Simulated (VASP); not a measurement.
# Cu3Sb (Pm-3m) in VASP: single point with PBEsol

Aim: the single point of Cu3Sb with PBEsol.

All numbers are computed with VASP 6.6.1; they aren't measurements. Logs are shortened: lines on timing, memory, paths and dates and some standing lists are left out, and cuts for length are marked.

### 1 The cell of the first run

Symmetry: Pm-3m, No. 221, cubic system. Conventional cell: a = 3.897 Å, b = 3.897 Å, c = 3.897 Å, α = 90.00°, β = 90.00°, γ = 90.00°. Within 3.6 Å of Cu (site symmetry 4/mmm) lie 8 Cu at 2.76 Å and 4 Sb at 2.76 Å. Sb (site symmetry m-3m) has 12 Cu at 2.76 Å within 3.6 Å.

### 2 Single point, PBEsol

File INCAR:

```
SYSTEM = Cu3Sb
PREC = Accurate
ENCUT = 520
EDIFF = 1E-6
ISMEAR = 0
SIGMA = 0.15
LREAL = .False.
LASPH = .True.
NELM = 80
ALGO = Normal
ISIF = 2
LWAVE = .False.
LCHARG = .False.
GGA = PS
NBANDS = 27
```

File KPOINTS:

```
Automatic mesh
0
Gamma
  6 6 6
  0 0 0
```

File POSCAR:

```
Cu3Sb
1.0
    3.8973370000      0.0000000000      0.0000000000
    0.0000000000      3.8973370000      0.0000000000
    0.0000000000      0.0000000000      3.8973370000
Cu Sb
3 1
Direct
    0.5000000000      0.5000000000      0.0000000000
    0.5000000000      0.0000000000      0.5000000000
    0.0000000000      0.5000000000      0.5000000000
    0.0000000000      0.0000000000      0.0000000000
```

Potentials or basis: VASP PAW PBE potentials, release 64 (Cu, Sb).

Started as:

```bash
cat potpaw_PBE.64/Cu/POTCAR potpaw_PBE.64/Sb/POTCAR > POTCAR
mpirun -np 1 vasp_std > vasp.out
```

OUTCAR:

```text
SYSTEM = Cu3Sb
   PREC = Accurate
   ENCUT = 520
   EDIFF = 1E-6
   ISMEAR = 0
   LREAL = .False.
   LASPH = .True.
   NELM = 80
   ISIF = 2
   GGA = PS

 ion  position               nearest neighbor table
   1  0.500  0.500  0.000-   2 2.76   3 2.76   4 2.76   2 2.76   3 2.76   2 2.76   4 2.76   2 2.76
                             3 2.76   4 2.76   3 2.76   4 2.76
   2  0.500  0.000  0.500-   1 2.76   3 2.76   4 2.76   1 2.76   4 2.76   1 2.76   3 2.76   1 2.76
                             3 2.76   4 2.76   4 2.76   3 2.76
   3  0.000  0.500  0.500-   1 2.76   2 2.76   4 2.76   1 2.76   4 2.76   2 2.76   4 2.76   4 2.76
                             1 2.76   2 2.76   1 2.76   2 2.76
   4  0.000  0.000  0.000-   1 2.76   2 2.76   3 2.76   2 2.76   3 2.76   1 2.76   3 2.76   3 2.76
                             1 2.76   2 2.76   2 2.76   1 2.76

  LATTYP: Found a simple cubic cell.
 ALAT       =     3.8973370000

  Lattice vectors:

 A1 = (   3.8973370000,   0.0000000000,   0.0000000000)
 A2 = (   0.0000000000,   3.8973370000,   0.0000000000)
 A3 = (   0.0000000000,   0.0000000000,   3.8973370000)

Analysis of symmetry for initial positions (statically):
=====================================================================
 Subroutine PRICEL returns:
 Original cell was already a primitive cell.

 Routine SETGRP: Setting up the symmetry group for a
 simple cubic supercell.

 Subroutine GETGRP returns: Found 48 space group operations
 (whereof 48 operations were pure point group operations)
 out of a pool of 48 trial point group operations.

The static configuration has the point symmetry O_h .

Analysis of symmetry for dynamics (positions and initial velocities):
=====================================================================
 Subroutine PRICEL returns:
 Original cell was already a primitive cell.

 Routine SETGRP: Setting up the symmetry group for a
 simple cubic supercell.

 Subroutine GETGRP returns: Found 48 space group operations
 (whereof 48 operations were pure point group operations)
 out of a pool of 48 trial point group operations.

The dynamic configuration has the point symmetry O_h .

 Subroutine INISYM returns: Found 48 space group operations
 (whereof 48 operations are pure point group operations),
 and found     1 'primitive' translations

----------------------------------------------------------------------------------------

                                     Primitive cell

  volume of cell :      59.1976

  direct lattice vectors                    reciprocal lattice vectors
     3.897337000  0.000000000  0.000000000     0.256585458  0.000000000  0.000000000
[... 90 lines left out ...]
   NFREE  =      0    steps in history (QN), initial steepest desc. (CG)
   ISIF   =      2    stress and relaxation
   ISYM   =      2    0-nonsym 1-usesym 2-fastsym
   POTIM  = 0.5000    time-step for ionic-motion
   TEBEG  =    0.0;   TEEND  =   0.0 temperature during run
   PSTRESS=    0.0 pullay stress
   NELECT =      38.0000    total number of electrons
   NUPDOWN=      -1.0000    fix difference up-down
   EMIN   =  10.00;   EMAX   =-10.00  energy-range for DOS
   EFERMI =   0.00;   METHOD = LEGACY
   ISMEAR =     0;   SIGMA  =   0.15  broadening in eV -4-tet -1-fermi 0-gaus
   EFERMI_NEDOS =   21; number of points for ismear=-14 and -15
   IALGO  =     38    algorithm
   IMIX   =      4    mixing-type and parameters
     AMIX     =   0.40;   BMIX     =  1.00
     AMIX_MAG =   1.60;   BMIX_MAG =  1.00
  volume/ion in A,a.u.               =      14.80        99.87
  Fermi-wavevector in a.u.,A,eV,Ry     =   1.412217  2.668703 27.134868  1.994357
  Thomas-Fermi vector in A             =   2.533988
   LORBIT       =      0    0 simple, 1 ext, 2 COOP (PROOUT), +10 PAW based schemes
   GGA     = PS    functional components
   LHFCALC =     F    Hartree Fock is set to
   AEXX    =    0.0000 exact exchange contribution
   IVDW    =     0    specifies the selected vdW correction
   LEPSILON=     F    determine dielectric tensor
   LRPA    =     F    only Hartree local field effects (RPA)
 non-spin polarized calculation
 Gauss-broadening in eV      SIGMA  =   0.15
  energy-cutoff  :      520.00
  volume of cell :       59.20
 maximum number of plane-waves:      1628
 NGX is ok and might be reduce to    30
   NGX = 15   NGY = 15   NGZ = 15

 number of electron      37.9999993 magnetization

 Free energy of the ion-electron system (eV)
  ---------------------------------------------------
  ext. energy  EPLUGINS =         0.00000000
  ---------------------------------------------------
  free energy    TOTEN  =       -17.17706225 eV

  energy without entropy =      -17.15684843  energy(sigma->0) =      -17.16695534

 E-fermi :   8.7455     XC(G=0): -12.0995

 val. band max:        8.6933528330   @ k =   0.5000   0.3333   0.1667
 cond. band min:       8.8694798169   @ k =   0.3333   0.3333   0.1667
 fundamental gap:      0.1761269840
 Fermi energy:         8.7455216007

 k-point     1 :       0.0000    0.0000    0.0000
  band No.  band energies     occupation
      1      -3.7499      2.00000
      2       3.7779      2.00000
      3       4.4412      2.00000
      4       4.4412      2.00000
      5       4.7189      2.00000
      6       4.7189      2.00000
[... 589 lines left out ...]
     26      21.7778      0.00000
     27      23.5162      0.00000

------------------------ aborting loop because EDIFF is reached ----------------------------------------

  FORCE on cell =-STRESS in cart. coord.  units (eV):
  Direction    XX          YY          ZZ          XY          YZ          ZX
  --------------------------------------------------------------------------------------
  -------------------------------------------------------------------------------------
  Total       -1.5880044     -1.5880044     -1.5880044      0.0000000      0.0000000     -0.0000000
  in kB      -42.9792082    -42.9792082    -42.9792082      0.0000000      0.0000000     -0.0000000
  external PRESSURE =     -42.9792082 kB  Pullay stress =       0.0000000 kB

 VOLUME and BASIS-vectors are now :
 -----------------------------------------------------------------------------
  energy-cutoff  :      520.00
  volume of cell :       59.20
      direct lattice vectors                 reciprocal lattice vectors
     3.897337000  0.000000000  0.000000000     0.256585458  0.000000000  0.000000000
     0.000000000  3.897337000  0.000000000     0.000000000  0.256585458  0.000000000
     0.000000000  0.000000000  3.897337000     0.000000000  0.000000000  0.256585458

 POSITION                                       TOTAL-FORCE (eV/Angst)
 -----------------------------------------------------------------------------------
      1.94867      1.94867      0.00000         0.000000      0.000000      0.000000
      1.94867      0.00000      1.94867         0.000000      0.000000      0.000000
      0.00000      1.94867      1.94867         0.000000      0.000000      0.000000
      0.00000      0.00000      0.00000         0.000000      0.000000      0.000000
 -----------------------------------------------------------------------------------
    total drift:                                0.000000      0.000000     -0.000000

  FREE ENERGIE OF THE ION-ELECTRON SYSTEM (eV)
  ---------------------------------------------------
  free  energy   TOTEN  =       -17.1770622533 eV

  energy  without entropy=      -17.1568484330  energy(sigma->0) =      -17.16695534
```

stdout:

```text
POSCAR found type information on POSCAR CuSb
 POSCAR found :  2 types and       4 ions
 scaLAPACK will be used
 -----------------------------------------------------------------------------
|                                                                             |
|                                                                             |
|     You enforced a specific xc type in the INCAR file but a different       |
|     I HOPE YOU KNOW WHAT YOU ARE DOING!                                     |
|                                                                             |
 -----------------------------------------------------------------------------

 LDA part: xc-table for (Slater+PW92), standard interpolation
 POSCAR, INCAR and KPOINTS ok, starting setup
 FFT: planning ... GRIDC
 FFT: planning ... GRID_SOFT
 FFT: planning ... GRID
 WAVECAR not read
 entering main loop
```

It took 51 s on 1 thread of Intel Xeon 8259CL, shared host; peak memory 0.18 GiB.

Results:

- Free energy: -17.1771 eV
- Pressure: -4.3 GPa
- Band gap on the k mesh: zero (bands 19 and 20 overlap by 2.33 eV)

Levels at points of the mesh, in eV from the Fermi level:
```tsv
k point	band 15	band 16	band 17	band 18	band 19	band 20	band 21	band 22	band 23	band 24
(0.00, 0.00, 0.00)	-2.35	-2.34	-2.15	-2.15	-2.15	0.41	3.16	3.16	7.31	7.31
(0.50, 0.00, 0.00)	-2.82	-2.49	-2.15	0.83	0.83	1.44	3.14	3.14	3.98	4.23
(0.50, 0.50, 0.00)	-2.83	-2.70	-2.67	-1.76	-1.76	2.51	3.77	5.43	5.43	6.06
(0.50, 0.50, 0.50)	-2.84	-2.28	-2.28	-2.28	-1.92	-1.47	0.78	0.78	0.78	13.03
```

Caveat: the PAW data sets were made with another functional, which shifts forces and pressure a little; spin-orbit coupling is left out, which moves the levels of the heavy elements.
